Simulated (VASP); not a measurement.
# TiSb2 (I4/mcm) in VASP: single point with r2SCAN

Aim: the single point of TiSb2 with r2SCAN.

Everything below comes from runs of VASP 6.6.1. Logs are shortened: lines on timing, memory, paths and dates and some standing lists are left out, and cuts for length are marked.

### Step 1. The cell of the first run

It takes space group I4/mcm (No. 140, tetragonal). The conventional cell has a = 6.628 Å, b = 6.628 Å, c = 5.790 Å, α = 90.00°, β = 90.00°, γ = 90.00°. Sb (site symmetry m2m) has 11 Sb at 2.84 to 3.56 Å and 4 Ti at 2.90 Å within 3.7 Å. Ti (site symmetry 422) has 2 Ti at 2.90 Å and 8 Sb at 2.90 Å within 3.8 Å.

### Step 2. Single point, r2SCAN

POSCAR

```
TiSb2
1.0
   -3.3140716700      3.3140716700      2.8950854300
    3.3140716700     -3.3140716700      2.8950854300
    3.3140716700      3.3140716700     -2.8950854300
Sb Ti
4 2
Direct
    0.6515600000      0.1515600000      0.8031200000
    0.1515600000      0.3484400000      0.5000000000
    0.3484400000      0.8484400000      0.1968800000
    0.8484400000      0.6515600000      0.5000000000
    0.2500000000      0.2500000000      0.0000000000
    0.7500000000      0.7500000000      0.0000000000
```

INCAR.step1

```
PREC = Accurate ; ENCUT = 520
ISMEAR = -1 ; SIGMA = 0.1
LREAL = False ; LASPH = True
NELM = 60 ; NBANDS = 31
GGA = PE ; ALGO = Normal
EDIFF = 1E-4 ; LWAVE = True
LCHARG = False
```

INCAR.step2

```
PREC = Accurate ; ENCUT = 520
EDIFF = 1E-7 ; ISMEAR = -1
SIGMA = 0.1 ; LREAL = False
LASPH = True ; NELM = 60
ALGO = Normal ; ISIF = 2
LWAVE = False ; LCHARG = False
METAGGA = R2SCAN ; LMIXTAU = True
NBANDS = 31 ; ISTART = 1
```

KPOINTS

```
regular mesh
0
Gamma
  8 8 8
```

Potentials or basis: VASP PAW PBE potentials, release 64 (Sb, Ti_sv).

Run with:

```
$ cat potpaw_PBE.64/Sb/POTCAR potpaw_PBE.64/Ti_sv/POTCAR > POTCAR
$ cp INCAR.step1 INCAR
$ mpirun -np 1 vasp_std > vasp.out
$ cp INCAR.step2 INCAR
$ mpirun -np 1 vasp_std > vasp.out
```

OUTCAR:

```text
PREC = Accurate
   ENCUT = 520
   EDIFF = 1E-7
   ISMEAR = -1
   LREAL = False
   LASPH = True
   NELM = 60
   ISIF = 2
   METAGGA = R2SCAN
   ISTART = 1

 ion  position               nearest neighbor table
   1  0.652  0.152  0.803-   3 2.84   6 2.90   5 2.90   6 2.90   5 2.90   3 3.43   3 3.43   4 3.52
                             2 3.52   2 3.52   4 3.52   4 3.56   2 3.56   2 3.56   4 3.56
   2  0.152  0.348  0.500-   4 2.84   6 2.90   5 2.90   5 2.90   6 2.90   4 3.43   4 3.43   3 3.52
                             1 3.52   1 3.52   3 3.52   1 3.56   3 3.56   1 3.56   3 3.56
   3  0.348  0.848  0.197-   1 2.84   5 2.90   6 2.90   5 2.90   6 2.90   1 3.43   1 3.43   2 3.52
                             4 3.52   4 3.52   2 3.52   4 3.56   2 3.56   4 3.56   2 3.56
   4  0.848  0.652  0.500-   2 2.84   5 2.90   6 2.90   6 2.90   5 2.90   2 3.43   2 3.43   3 3.52
                             1 3.52   1 3.52   3 3.52   1 3.56   3 3.56   3 3.56   1 3.56
   5  0.250  0.250  0.000-   6 2.90   6 2.90   2 2.90   4 2.90   2 2.90   4 2.90   1 2.90   3 2.90
                             3 2.90   1 2.90
   6  0.750  0.750  0.000-   5 2.90   5 2.90   4 2.90   3 2.90   4 2.90   1 2.90   2 2.90   2 2.90
                             1 2.90   3 2.90

  LATTYP: Found a body centered tetragonal cell.
 ALAT       =     6.6281433400
 C/A-ratio  =     0.8735735730

  Lattice vectors:

 A1 = (  -3.3140716700,   3.3140716700,   2.8950854300)
 A2 = (   3.3140716700,  -3.3140716700,   2.8950854300)
 A3 = (   3.3140716700,   3.3140716700,  -2.8950854300)

Analysis of symmetry for initial positions (statically):
=====================================================================
 Subroutine PRICEL returns:
 Original cell was already a primitive cell.

 Routine SETGRP: Setting up the symmetry group for a
 body centered tetragonal supercell.

 Subroutine GETGRP returns: Found 16 space group operations
 (whereof  8 operations were pure point group operations)
 out of a pool of 16 trial point group operations.

The static configuration has the point symmetry C_4h.
 The point group associated with its full space group is D_4h.

Analysis of symmetry for dynamics (positions and initial velocities):
=====================================================================
 Subroutine PRICEL returns:
 Original cell was already a primitive cell.

 Routine SETGRP: Setting up the symmetry group for a
 body centered tetragonal supercell.

 Subroutine GETGRP returns: Found 16 space group operations
 (whereof  8 operations were pure point group operations)
 out of a pool of 16 trial point group operations.

The dynamic configuration has the point symmetry C_4h.
 The point group associated with its full space group is D_4h.

 Subroutine INISYM returns: Found 16 space group operations
 (whereof  8 operations are pure point group operations),
 and found     1 'primitive' translations

----------------------------------------------------------------------------------------

                                     Primitive cell

  volume of cell :     127.1877

  direct lattice vectors                    reciprocal lattice vectors
    -3.314071670  3.314071670  2.895085430     0.000000000  0.150871813  0.172706475
     3.314071670 -3.314071670  2.895085430     0.150871813  0.000000000  0.172706475
     3.314071670  3.314071670 -2.895085430     0.150871813  0.150871813  0.000000000

  length of vectors
     5.508871183  5.508871183  5.508871183     0.229324727  0.229324727  0.213364964

  position of ions in fractional coordinates (direct lattice)
     0.651560000  0.151560000  0.803120000
     0.151560000  0.348440000  0.500000000
     0.348440000  0.848440000  0.196880000
     0.848440000  0.651560000  0.500000000
     0.250000000  0.250000000  0.000000000
     0.750000000  0.750000000  0.000000000

  ion indices of the primitive-cell ions
   primitive index   ion index
                 1           1
                 2           2
                 3           3
                 4           4
                 5           5
                 6           6

----------------------------------------------------------------------------------------

 KPOINTS: regular mesh

Automatic generation of k-mesh.
 Grid dimensions read from file:
 generate k-points for:    8    8    8

 Generating k-lattice:

  Cartesian coordinates                     Fractional coordinates (reciprocal lattice)
     0.000000000  0.018858977  0.021588309     0.125000000  0.000000000  0.000000000
     0.018858977  0.000000000  0.021588309     0.000000000  0.125000000  0.000000000
     0.018858977  0.018858977  0.000000000     0.000000000  0.000000000  0.125000000

  Length of vectors
     0.028665591  0.028665591  0.026670620

  Shift w.r.t. Gamma in fractional coordinates (k-lattice)
     0.000000000  0.000000000  0.000000000

 Subroutine IBZKPT returns following result:
 ===========================================

 Found     59 irreducible k-points:

 Following reciprocal coordinates:
            Coordinates               Weight
  0.000000  0.000000  0.000000      1.000000
  0.125000  0.000000  0.000000      8.000000
  0.250000  0.000000  0.000000      8.000000
  0.375000  0.000000 -0.000000      8.000000
  0.500000  0.000000  0.000000      4.000000
  0.125000  0.125000  0.000000      8.000000
[... 16 lines left out ...]
  0.250000  0.125000  0.125000     16.000000
  0.375000  0.125000  0.125000      8.000000
 [... further k-points ...]
   k-points           NKPTS =     59   k-points in BZ     NKDIM =     59   number of bands    NBANDS=     31
   number of dos      NEDOS =    301   number of ions     NIONS =      6
   total plane-waves  NPLWV =  74088
   dimension x,y,z NGX =    42 NGY =   42 NGZ =   42
   dimension x,y,z NGXF=    84 NGYF=   84 NGZF=   84
   ions per type =               4   2
   NGX,Y,Z   is equivalent  to a cutoff of  12.67, 12.67, 12.67 a.u.
   NGXF,Y,Z  is equivalent  to a cutoff of  25.35, 25.35, 25.35 a.u.
 SYSTEM =  unknown system
   PREC   = accura    normal or accurate (medium, high low for compatibility)
   ISTART =      1    job   : 0-new  1-cont  2-samecut
   ICHARG =      0    charge: 1-file 2-atom 10-const
   ISPIN  =      1    spin polarized calculation?
   LNONCOLLINEAR =      F non collinear calculations
   LSORBIT =      F    spin-orbit coupling
   LASPH  =      T    aspherical Exc in radial PAW
   ENCUT  =  520.0 eV  38.22 Ry    6.18 a.u.  10.24 10.24 10.24*2*pi/ulx,y,z
   NELM   =     60;   NELMIN=  2; NELMDL=  0     # of ELM steps
   EDIFF  = 0.1E-06   stopping-criterion for ELM
   LREAL  =      F    real-space projection
   EDIFFG = 0.1E-05   stopping-criterion for IOM
   NSW    =      0    number of steps for IOM
   IBRION =     -1    ionic relax: 0-MD 1-quasi-New 2-CG
   NFREE  =      0    steps in history (QN), initial steepest desc. (CG)
   ISIF   =      2    stress and relaxation
   ISYM   =      2    0-nonsym 1-usesym 2-fastsym
   POTIM  = 0.5000    time-step for ionic-motion
   TEBEG  =    0.0;   TEEND  =   0.0 temperature during run
   PSTRESS=    0.0 pullay stress
   NELECT =      44.0000    total number of electrons
   NUPDOWN=      -1.0000    fix difference up-down
   EMIN   =  10.00;   EMAX   =-10.00  energy-range for DOS
   EFERMI =   0.00;   METHOD = LEGACY
   ISMEAR =    -1;   SIGMA  =   0.10  broadening in eV -4-tet -1-fermi 0-gaus
   EFERMI_NEDOS =   21; number of points for ismear=-14 and -15
   IALGO  =     38    algorithm
   IMIX   =      4    mixing-type and parameters
     AMIX     =   0.40;   BMIX     =  1.00
     AMIX_MAG =   1.60;   BMIX_MAG =  1.00
  volume/ion in A,a.u.               =      21.20       143.05
  Fermi-wavevector in a.u.,A,eV,Ry     =   1.149240  2.171748 17.969924  1.320752
  Thomas-Fermi vector in A             =   2.285911
   LORBIT       =      0    0 simple, 1 ext, 2 COOP (PROOUT), +10 PAW based schemes
   METAGGA = R2SCAN    functional components
   LHFCALC =     F    Hartree Fock is set to
   AEXX    =    0.0000 exact exchange contribution
   IVDW    =     0    specifies the selected vdW correction
   LEPSILON=     F    determine dielectric tensor
   LRPA    =     F    only Hartree local field effects (RPA)
 non-spin polarized calculation
  energy-cutoff  :      520.00
  volume of cell :      127.19
 maximum number of plane-waves:      3483
 NGX is ok and might be reduce to    42
   NGX = 21   NGY = 21   NGZ = 21

 number of electron      43.9999999 magnetization

 Free energy of the ion-electron system (eV)
  ---------------------------------------------------
  ext. energy  EPLUGINS =         0.00000000
  ---------------------------------------------------
  free energy    TOTEN  =      -131.21557762 eV

  energy without entropy =     -131.16145922  energy(sigma->0) =     -131.18851842

 E-fermi :   9.8571     XC(G=0): -11.6905

 val. band max:        9.8238997601   @ k =  -0.2500  -0.3750   0.2500
 cond. band min:       9.9104842908   @ k =   0.3750   0.2500   0.1250
 fundamental gap:      0.0865845307
 Fermi energy:         9.8571397048

 k-point     1 :       0.0000    0.0000    0.0000
  band No.  band energies     occupation
      1     -49.5122      2.00000
      2     -49.4656      2.00000
      3     -24.8764      2.00000
      4     -24.7996      2.00000
      5     -24.7995      2.00000
      6     -24.7538      2.00000
[... 23 lines left out ...]
     30      12.5858      0.00000
     31      13.9373      0.00000

 k-point     2 :       0.1250    0.0000    0.0000
  band No.  band energies     occupation
      1     -49.5104      2.00000
      2     -49.4673      2.00000
      3     -24.8616      2.00000
      4     -24.7979      2.00000
      5     -24.7979      2.00000
      6     -24.7556      2.00000
[... 23 lines left out ...]
     30      12.5572      0.00000
     31      13.3374      0.00000

 k-point     3 :       0.2500    0.0000    0.0000
  band No.  band energies     occupation
      1     -49.5054      2.00000
      2     -49.4724      2.00000
      3     -24.8193      2.00000
      4     -24.7931      2.00000
      5     -24.7930      2.00000
      6     -24.7607      2.00000
[... 703 lines left out ...]
     30      12.5356      0.00000
     31      12.7716      0.00000

 k-point    24 :       0.3750    0.1250    0.1250
  band No.  band energies     occupation
      1     -49.4890      2.00000
      2     -49.4890      2.00000
      3     -24.7788      2.00000
      4     -24.7788      2.00000
      5     -24.7754      2.00000
      6     -24.7754      2.00000
[... 23 lines left out ...]
     30      12.3699      0.00000
     31      12.9684      0.00000

 [... further k-points ...]

------------------------ aborting loop because EDIFF is reached ----------------------------------------

  FORCE on cell =-STRESS in cart. coord.  units (eV):
  Direction    XX          YY          ZZ          XY          YZ          ZX
  --------------------------------------------------------------------------------------
  -------------------------------------------------------------------------------------
  Total        2.4294709      2.4294709      1.3609927      0.0000000      0.0000000     -0.0000000
  in kB       30.6039239     30.6039239     17.1443577      0.0000000      0.0000000     -0.0000000
  external PRESSURE =      26.1174018 kB  Pullay stress =       0.0000000 kB

 VOLUME and BASIS-vectors are now :
 -----------------------------------------------------------------------------
  energy-cutoff  :      520.00
  volume of cell :      127.19
      direct lattice vectors                 reciprocal lattice vectors
    -3.314071670  3.314071670  2.895085430     0.000000000  0.150871813  0.172706475
     3.314071670 -3.314071670  2.895085430     0.150871813  0.000000000  0.172706475
     3.314071670  3.314071670 -2.895085430     0.150871813  0.150871813  0.000000000

 POSITION                                       TOTAL-FORCE (eV/Angst)
 -----------------------------------------------------------------------------------
      1.00456      4.31863      0.00000         0.063938      0.063938     -0.000000
      2.30951      1.00456      0.00000        -0.063938      0.063938     -0.000000
      2.30951     -1.00456      2.89509        -0.063938     -0.063938      0.000000
      1.00456      2.30951      2.89509         0.063938     -0.063938      0.000000
      0.00000      0.00000      1.44754         0.000000     -0.000000      0.000000
      0.00000      0.00000      4.34263         0.000000     -0.000000      0.000000
 -----------------------------------------------------------------------------------
    total drift:                               -0.000000      0.000000     -0.000000

  FREE ENERGIE OF THE ION-ELECTRON SYSTEM (eV)
  ---------------------------------------------------
  free  energy   TOTEN  =      -131.2155776155 eV

  energy  without entropy=     -131.1614592186  energy(sigma->0) =     -131.18851842
```

It took 34 min on 1 thread of Intel Xeon 8481C, shared host; peak memory 0.42 GiB.

Results:

* Free energy: -131.2156 eV
* Pressure: 2.6 GPa
* Largest force: 0.090 eV/Å
* Band gap on the k mesh: zero (bands 22 and 23 overlap by 0.56 eV)

Forces on the atoms (eV/Å):
```
Sb   0.064  0.064  0.000
Sb  -0.064  0.064  0.000
Sb  -0.064 -0.064  0.000
Sb   0.064 -0.064  0.000
Ti   0.000  0.000  0.000
Ti   0.000  0.000  0.000
```

Levels at points of the mesh, in eV from the Fermi level:
```csv
k point,band 20,band 21,band 22,band 23,band 24,band 25
"(0.00, 0.00, 0.00)",-2.74,-1.70,-0.95,0.52,0.99,1.77
"(0.50, 0.00, 0.00)",-1.30,-0.64,-0.64,0.66,0.66,1.04
"(0.50, 0.50, 0.00)",-2.06,-0.74,-0.66,0.52,0.87,1.15
"(0.50, 0.50, 0.50)",-0.56,-0.36,0.62,0.62,0.74,0.91
```

Caveat: the PAW data sets were made with another functional, which shifts forces and pressure a little; spin-orbit coupling is left out, which moves the levels of the heavy elements.

The gap in the log of VASP goes by the Fermi energy; the results here count the filled bands.